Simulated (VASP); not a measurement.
# LaIn (Pm-3m) in VASP: notebook

Runs on LaIn. Level: PBEsol. Tasks: single point.

Program: VASP 6.6.1. These are calculated values, not measurements. Logs are shortened: lines on timing, memory, paths and dates and some standing lists are left out, and cuts for length are marked.

**1. The structure**

The structure is cubic, space group Pm-3m (No. 221). The conventional cell has a = 3.980 Å, b = 3.980 Å, c = 3.980 Å, α = 90.00°, β = 90.00°, γ = 90.00°. Around La (site symmetry m-3m) lie 8 In at 3.45 Å. In (site symmetry m-3m) has 8 La at 3.45 Å as nearest neighbours.

The cell comes from a database or a generator and needn't be the stable form of this composition.

**2. Single point, PBEsol**

The input, INCAR:

```
SYSTEM = LaIn
ALGO = Normal
EDIFF = 1E-7
ENCUT = 520
GGA = PS
ISIF = 2
ISMEAR = -1
LASPH = .True.
LCHARG = .False.
LREAL = .False.
LWAVE = .False.
NBANDS = 19
NELM = 100
PREC = Accurate
SIGMA = 0.1
```

The input, KPOINTS:

```
k-points
0
Gamma
  7 7 7
  0 0 0
```

The input, POSCAR:

```
LaIn
1.0
    3.9802637035      0.0000000000      0.0000000000
    0.0000000000      3.9802637035      0.0000000000
    0.0000000000      0.0000000000      3.9802637035
La In
1 1
Direct
    0.5000000000      0.5000000000      0.5000000000
    0.0000000000      0.0000000000      0.0000000000
```

Potentials or basis: VASP PAW PBE potentials, release 64 (La, In_d).

Started as:

```
> cat potpaw_PBE.64/La/POTCAR potpaw_PBE.64/In_d/POTCAR > POTCAR
> mpirun -np 1 vasp_std > vasp.out
```

OUTCAR:

```text
SYSTEM = LaIn
   EDIFF = 1E-7
   ENCUT = 520
   GGA = PS
   ISIF = 2
   ISMEAR = -1
   LASPH = .True.
   LREAL = .False.
   NELM = 100
   PREC = Accurate

 ion  position               nearest neighbor table
   1  0.500  0.500  0.500-   2 3.45   2 3.45   2 3.45   2 3.45   2 3.45   2 3.45   2 3.45   2 3.45

   2  0.000  0.000  0.000-   1 3.45   1 3.45   1 3.45   1 3.45   1 3.45   1 3.45   1 3.45   1 3.45

  LATTYP: Found a simple cubic cell.
 ALAT       =     3.9802637035

  Lattice vectors:

 A1 = (   3.9802637035,   0.0000000000,   0.0000000000)
 A2 = (   0.0000000000,   3.9802637035,   0.0000000000)
 A3 = (   0.0000000000,   0.0000000000,   3.9802637035)

Analysis of symmetry for initial positions (statically):
=====================================================================
 Subroutine PRICEL returns:
 Original cell was already a primitive cell.

 Routine SETGRP: Setting up the symmetry group for a
 simple cubic supercell.

 Subroutine GETGRP returns: Found 48 space group operations
[... 9 lines left out ...]

 Routine SETGRP: Setting up the symmetry group for a
 simple cubic supercell.

 Subroutine GETGRP returns: Found 48 space group operations
[... 11 lines left out ...]
                                     Primitive cell

  volume of cell :      63.0573

  direct lattice vectors                    reciprocal lattice vectors
     3.980263703  0.000000000  0.000000000     0.251239635  0.000000000  0.000000000
     0.000000000  3.980263703  0.000000000     0.000000000  0.251239635  0.000000000
     0.000000000  0.000000000  3.980263703     0.000000000  0.000000000  0.251239635

  length of vectors
     3.980263703  3.980263703  3.980263703     0.251239635  0.251239635  0.251239635

  position of ions in fractional coordinates (direct lattice)
     0.500000000  0.500000000  0.500000000
     0.000000000  0.000000000  0.000000000

  ion indices of the primitive-cell ions
   primitive index   ion index
                 1           1
                 2           2

----------------------------------------------------------------------------------------

 KPOINTS: k-points

Automatic generation of k-mesh.
 Grid dimensions read from file:
 generate k-points for:    7    7    7

 Generating k-lattice:

  Cartesian coordinates                     Fractional coordinates (reciprocal lattice)
     0.035891376  0.000000000  0.000000000     0.142857143  0.000000000  0.000000000
     0.000000000  0.035891376  0.000000000     0.000000000  0.142857143  0.000000000
     0.000000000  0.000000000  0.035891376     0.000000000  0.000000000  0.142857143

  Length of vectors
     0.035891376  0.035891376  0.035891376

  Shift w.r.t. Gamma in fractional coordinates (k-lattice)
     0.000000000  0.000000000  0.000000000

 Subroutine IBZKPT returns following result:
 ===========================================

 Found     20 irreducible k-points:

 Following reciprocal coordinates:
            Coordinates               Weight
  0.000000  0.000000  0.000000      1.000000
  0.142857  0.000000  0.000000      6.000000
  0.285714  0.000000  0.000000      6.000000
  0.428571  0.000000  0.000000      6.000000
  0.142857  0.142857  0.000000     12.000000
  0.285714  0.142857  0.000000     24.000000
[... 12 lines left out ...]
  0.428571  0.428571  0.285714     24.000000
  0.428571  0.428571  0.428571      8.000000
   k-points           NKPTS =     20   k-points in BZ     NKDIM =     20   number of bands    NBANDS=     19
   number of dos      NEDOS =    301   number of ions     NIONS =      2
   total plane-waves  NPLWV =  27000
   dimension x,y,z NGX =    30 NGY =   30 NGZ =   30
   dimension x,y,z NGXF=    60 NGYF=   60 NGZF=   60
   ions per type =               1   1
   NGX,Y,Z   is equivalent  to a cutoff of  12.53, 12.53, 12.53 a.u.
   NGXF,Y,Z  is equivalent  to a cutoff of  25.06, 25.06, 25.06 a.u.
 SYSTEM =  LaIn
   PREC   = accura    normal or accurate (medium, high low for compatibility)
   ISTART =      0    job   : 0-new  1-cont  2-samecut
   ICHARG =      2    charge: 1-file 2-atom 10-const
   ISPIN  =      1    spin polarized calculation?
   LNONCOLLINEAR =      F non collinear calculations
   LSORBIT =      F    spin-orbit coupling
   LASPH  =      T    aspherical Exc in radial PAW
   ENCUT  =  520.0 eV  38.22 Ry    6.18 a.u.   7.40  7.40  7.40*2*pi/ulx,y,z
   NELM   =    100;   NELMIN=  2; NELMDL= -5     # of ELM steps
   EDIFF  = 0.1E-06   stopping-criterion for ELM
   LREAL  =      F    real-space projection
   EDIFFG = 0.1E-05   stopping-criterion for IOM
   NSW    =      0    number of steps for IOM
   IBRION =     -1    ionic relax: 0-MD 1-quasi-New 2-CG
   NFREE  =      0    steps in history (QN), initial steepest desc. (CG)
   ISIF   =      2    stress and relaxation
   ISYM   =      2    0-nonsym 1-usesym 2-fastsym
   POTIM  = 0.5000    time-step for ionic-motion
   TEBEG  =    0.0;   TEEND  =   0.0 temperature during run
   PSTRESS=    0.0 pullay stress
   NELECT =      24.0000    total number of electrons
   NUPDOWN=      -1.0000    fix difference up-down
   EMIN   =  10.00;   EMAX   =-10.00  energy-range for DOS
   EFERMI =   0.00;   METHOD = LEGACY
   ISMEAR =    -1;   SIGMA  =   0.10  broadening in eV -4-tet -1-fermi 0-gaus
   EFERMI_NEDOS =   21; number of points for ismear=-14 and -15
   IALGO  =     38    algorithm
   IMIX   =      4    mixing-type and parameters
     AMIX     =   0.40;   BMIX     =  1.00
     AMIX_MAG =   1.60;   BMIX_MAG =  1.00
  volume/ion in A,a.u.               =      31.53       212.77
  Fermi-wavevector in a.u.,A,eV,Ry     =   1.186406  2.241983 19.151011  1.407560
  Thomas-Fermi vector in A             =   2.322580
   LORBIT       =      0    0 simple, 1 ext, 2 COOP (PROOUT), +10 PAW based schemes
   GGA     = PS    functional components
   LHFCALC =     F    Hartree Fock is set to
   AEXX    =    0.0000 exact exchange contribution
   IVDW    =     0    specifies the selected vdW correction
   LEPSILON=     F    determine dielectric tensor
   LRPA    =     F    only Hartree local field effects (RPA)
 non-spin polarized calculation
  energy-cutoff  :      520.00
  volume of cell :       63.06
 maximum number of plane-waves:      1743
 NGX is ok and might be reduce to    30
   NGX = 15   NGY = 15   NGZ = 15

 number of electron      24.0000012 magnetization

 Free energy of the ion-electron system (eV)
  ---------------------------------------------------
  ext. energy  EPLUGINS =         0.00000000
  ---------------------------------------------------
  free energy    TOTEN  =        -9.36348561 eV

  energy without entropy =       -9.31746686  energy(sigma->0) =       -9.34047624

 E-fermi :   7.5577     XC(G=0):  -9.9963

 val. band max:        7.4753512150   @ k =   0.4286   0.4286   0.2857
 cond. band min:       7.5598209680   @ k =   0.4286   0.0000   0.0000
 fundamental gap:      0.0844697530
 Fermi energy:         7.5577162443

 k-point     1 :       0.0000    0.0000    0.0000
  band No.  band energies     occupation
      1     -25.4134      2.00000
      2      -8.9036      2.00000
      3      -8.9036      2.00000
      4      -8.9036      2.00000
      5      -6.5501      2.00000
      6      -6.5501      2.00000
[... 11 lines left out ...]
     18       9.2916      0.00000
     19       9.4726      0.00000

 k-point     2 :       0.1429    0.0000    0.0000
  band No.  band energies     occupation
      1     -25.4070      2.00000
      2      -9.0085      2.00000
      3      -8.9009      2.00000
      4      -8.9009      2.00000
      5      -6.5486      2.00000
      6      -6.5315      2.00000
[... 11 lines left out ...]
     18       9.2984      0.00000
     19       9.4648      0.00000

 k-point     3 :       0.2857    0.0000    0.0000
  band No.  band energies     occupation
      1     -25.3926      2.00000
      2      -9.2325      2.00000
      3      -8.8950      2.00000
      4      -8.8950      2.00000
      5      -6.5452      2.00000
      6      -6.5105      2.00000
[... 11 lines left out ...]
     18       9.3204      0.00000
     19       9.4477      0.00000

 k-point     4 :       0.4286    0.0000    0.0000
  band No.  band energies     occupation
      1     -25.3810      2.00000
      2      -9.4018      2.00000
      3      -8.8904      2.00000
      4      -8.8904      2.00000
      5      -6.5425      2.00000
      6      -6.5091      2.00000
[... 11 lines left out ...]
     18       9.3401      0.00000
     19       9.4348      0.00000

 k-point     5 :       0.1429    0.1429    0.0000
  band No.  band energies     occupation
      1     -25.4007      2.00000
      2      -9.0162      2.00000
      3      -8.9873      2.00000
      4      -8.8960      2.00000
      5      -6.5397      2.00000
      6      -6.5224      2.00000
[... 11 lines left out ...]
     18       9.3168      0.00000
     19       9.4564      0.00000

 k-point     6 :       0.2857    0.1429    0.0000
  band No.  band energies     occupation
      1     -25.3865      2.00000
      2      -9.2193      2.00000
      3      -8.9854      2.00000
      4      -8.8849      2.00000
      5      -6.5350      2.00000
      6      -6.5193      2.00000
[... 11 lines left out ...]
     18       9.3334      0.00000
     19       9.4429      0.00000

 k-point     7 :       0.4286    0.1429    0.0000
  band No.  band energies     occupation
      1     -25.3750      2.00000
      2      -9.3826      2.00000
      3      -8.9747      2.00000
      4      -8.8761      2.00000
      5      -6.5325      2.00000
      6      -6.5158      2.00000
[... 11 lines left out ...]
     18       9.3514      0.00000
     19       9.4515      0.00000

 k-point     8 :       0.2857    0.2857    0.0000
  band No.  band energies     occupation
      1     -25.3726      2.00000
      2      -9.2062      2.00000
      3      -9.1648      2.00000
      4      -8.8621      2.00000
      5      -6.5298      2.00000
      6      -6.5262      2.00000
[... 168 lines left out ...]
 k-point    16 :       0.4286    0.4286    0.1429
  band No.  band energies     occupation
      1     -25.3445      2.00000
      2      -9.3010      2.00000
      3      -9.2954      2.00000
      4      -8.9151      2.00000
      5      -6.5478      2.00000
      6      -6.5255      2.00000
[... 11 lines left out ...]
     18       9.4963      0.00000
     19       9.5625      0.00000

 k-point    17 :       0.2857    0.2857    0.2857
  band No.  band energies     occupation
      1     -25.3529      2.00000
      2      -9.1549      2.00000
      3      -9.1538      2.00000
      4      -9.1538      2.00000
      5      -6.5422      2.00000
      6      -6.4977      2.00000
[... 11 lines left out ...]
     18       9.5063      0.00000
     19       9.5063      0.00000

 k-point    18 :       0.4286    0.2857    0.2857
  band No.  band energies     occupation
      1     -25.3419      2.00000
      2      -9.3066      2.00000
      3      -9.1479      2.00000
      4      -9.1254      2.00000
      5      -6.5418      2.00000
      6      -6.5065      2.00000
[... 11 lines left out ...]
     18       9.4953      0.00000
     19       9.5482      0.00000

 k-point    19 :       0.4286    0.4286    0.2857
  band No.  band energies     occupation
      1     -25.3310      2.00000
      2      -9.2894      2.00000
      3      -9.2889      2.00000
      4      -9.1239      2.00000
      5      -6.5190      2.00000
      6      -6.4938      2.00000
[... 11 lines left out ...]
     18       9.5108      0.00000
     19       9.5424      0.00000

 k-point    20 :       0.4286    0.4286    0.4286
  band No.  band energies     occupation
      1     -25.3201      2.00000
      2      -9.2837      2.00000
      3      -9.2837      2.00000
      4      -9.2779      2.00000
      5      -6.4855      2.00000
      6      -6.4671      2.00000
[... 11 lines left out ...]
     18       9.5245      0.00000
     19       9.5245      0.00000

------------------------ aborting loop because EDIFF is reached ----------------------------------------

  FORCE on cell =-STRESS in cart. coord.  units (eV):
  Direction    XX          YY          ZZ          XY          YZ          ZX
  --------------------------------------------------------------------------------------
  -------------------------------------------------------------------------------------
  Total       -1.2077092     -1.2077092     -1.2077092     -0.0000000     -0.0000000      0.0000000
  in kB      -30.6857978    -30.6857978    -30.6857978     -0.0000000     -0.0000000      0.0000000
  external PRESSURE =     -30.6857978 kB  Pullay stress =       0.0000000 kB

 VOLUME and BASIS-vectors are now :
 -----------------------------------------------------------------------------
  energy-cutoff  :      520.00
  volume of cell :       63.06
      direct lattice vectors                 reciprocal lattice vectors
     3.980263703  0.000000000  0.000000000     0.251239635  0.000000000  0.000000000
     0.000000000  3.980263703  0.000000000     0.000000000  0.251239635  0.000000000
     0.000000000  0.000000000  3.980263703     0.000000000  0.000000000  0.251239635

 POSITION                                       TOTAL-FORCE (eV/Angst)
 -----------------------------------------------------------------------------------
      1.99013      1.99013      1.99013         0.000000      0.000000      0.000000
      0.00000      0.00000      0.00000         0.000000      0.000000      0.000000
 -----------------------------------------------------------------------------------
    total drift:                               -0.000000     -0.000000     -0.000000

  FREE ENERGIE OF THE ION-ELECTRON SYSTEM (eV)
  ---------------------------------------------------
  free  energy   TOTEN  =        -9.3634856100 eV

  energy  without entropy=       -9.3174668649  energy(sigma->0) =       -9.34047624
```

Wall time 59 s (1 thread of AMD EPYC 7R13, shared host); peak memory 0.16 GiB.

Results:

| Item | Value |
| --- | --- |
| Free energy | -9.3635 eV |
| Pressure | -3.1 GPa |
| Band gap on the k mesh | none (metal or under the smearing width) |

Caveat: the PAW data sets were made with another functional, which shifts forces and pressure a little. The run has no spin-orbit coupling, so splittings on La are missing.

**3. Single point, PBEsol**

This run uses another cell than the first one, of 32.15 Å³/atom, 1.020 times its volume.

The input, INCAR:

```
SYSTEM = LaIn
PREC     = Accurate       ! precision mode
ENCUT    = 520            ! plane-wave cutoff, eV
EDIFF    = 1E-6           ! SCF threshold, eV
ISMEAR   = -1             ! smearing method
SIGMA    = 0.1            ! smearing width, eV
LREAL    = .False.        ! projectors in reciprocal space
LASPH    = .True.         ! aspherical terms in the spheres
NELM     = 100            ! most SCF steps
ALGO     = Normal         ! electronic algorithm
ISIF     = 2              ! what is computed and relaxed
LWAVE    = .False.        ! write WAVECAR
LCHARG   = .True.         ! write CHGCAR
GGA      = PS             ! functional
LELF     = .True.         ! ELF
LVHAR    = .True.       
NBANDS   = 19             ! bands
```

The input, KPOINTS:

```
Automatic mesh
0
Gamma
  7 7 7
  0 0 0
```

The input, POSCAR:

```
LaIn
1.0
    4.0061102960      0.0000000000      0.0000000000
    0.0000000000      4.0061102960      0.0000000000
    0.0000000000      0.0000000000      4.0061102960
La In
1 1
Direct
    0.5000000000      0.5000000000      0.5000000000
    0.0000000000      0.0000000000      0.0000000000
```

Potentials or basis: VASP PAW PBE potentials, release 64 (La, In_d).

Started as:

```
> cat potpaw_PBE.64/La/POTCAR potpaw_PBE.64/In_d/POTCAR > POTCAR
> mpirun -np 1 vasp_std > vasp.out
```

Wall time 60 s (1 thread of AMD EPYC 7R13, shared host); peak memory 0.16 GiB.

Results (log left out):

| Quantity | Value |
| --- | --- |
| Free energy | -9.3371 eV |
| Pressure | -3.8 GPa |
| Band gap on the k mesh | none (metal or under the smearing width) |

Levels at points of the mesh, in eV from the Fermi level:
| k point | band 9 | band 10 | band 11 | band 12 | band 13 | band 14 | band 15 | band 16 |
| --- | --- | --- | --- | --- | --- | --- | --- | --- |
| (0.00, 0.00, 0.00) | -14.06 | -6.86 | -0.43 | -0.43 | 1.37 | 1.37 | 1.37 | 1.68 |

Caveat: the PAW data sets were made with another functional, which shifts forces and pressure a little.

**4. Single point, PBEsol**

This run uses another cell than the first one, of 32.77 Å³/atom, 1.039 times its volume.

The input, INCAR:

```
SYSTEM = LaIn
PREC = Accurate ; ENCUT = 520
EDIFF = 1E-6 ; ISMEAR = -1
SIGMA = 0.1 ; LREAL = .False.
LASPH = .True. ; NELM = 80
ALGO = Normal ; ISIF = 2
LWAVE = .False. ; LCHARG = .False.
GGA = PS ; NBANDS = 19
```

KPOINTS is that of step 3.

The input, POSCAR:

```
LaIn
1.0
    4.0316276100      0.0000000000      0.0000000000
    0.0000000000      4.0316276100      0.0000000000
    0.0000000000      0.0000000000      4.0316276100
La In
1 1
Direct
    0.5000000000      0.5000000000      0.5000000000
    0.0000000000      0.0000000000      0.0000000000
```

Started as:

```
> cat potpaw_PBE.64/La/POTCAR potpaw_PBE.64/In_d/POTCAR > POTCAR
> mpirun -np 1 vasp_std > vasp.out
```

Wall time 51 s (1 thread of AMD EPYC 7R13, shared host); peak memory 0.16 GiB.

Results (log left out):

```
Free energy            : -9.3053 eV
Pressure               : -4.5 GPa
Band gap on the k mesh : none (metal or under the smearing width)
```

Levels at points of the mesh, in eV from the Fermi level:
| k point | band 10 | band 11 | band 12 | band 13 | band 14 | band 15 |
| --- | --- | --- | --- | --- | --- | --- |
| (0.00, 0.00, 0.00) | -6.80 | -0.41 | -0.41 | 1.33 | 1.33 | 1.33 |

Caveat: the PAW data sets were made with another functional, which shifts forces and pressure a little. The run has no spin-orbit coupling, so splittings on La are missing.

**5. Overview**

```tsv
cell	gap on the mesh (eV)	pressure (GPa)
Pm-3m, 31.53 Å³/atom	none	-3.1
Pm-3m, 32.15 Å³/atom	none	-3.8
Pm-3m, 32.77 Å³/atom	none	-4.5
```

Alike in all rows: task single point; level PBEsol; potentials or basis VASP PAW PBE potentials, release 64 (La, In_d); no spin polarisation; k mesh 7 × 7 × 7; cutoff (eV) 520; smearing fermi-dirac 0.1 eV.

Every run on the cell as given and a fine mesh finds a metal.

Caveats: the PAW data sets were made with another functional, which shifts forces and pressure a little.

Absolute energies hang on the potentials; compare differences alone.
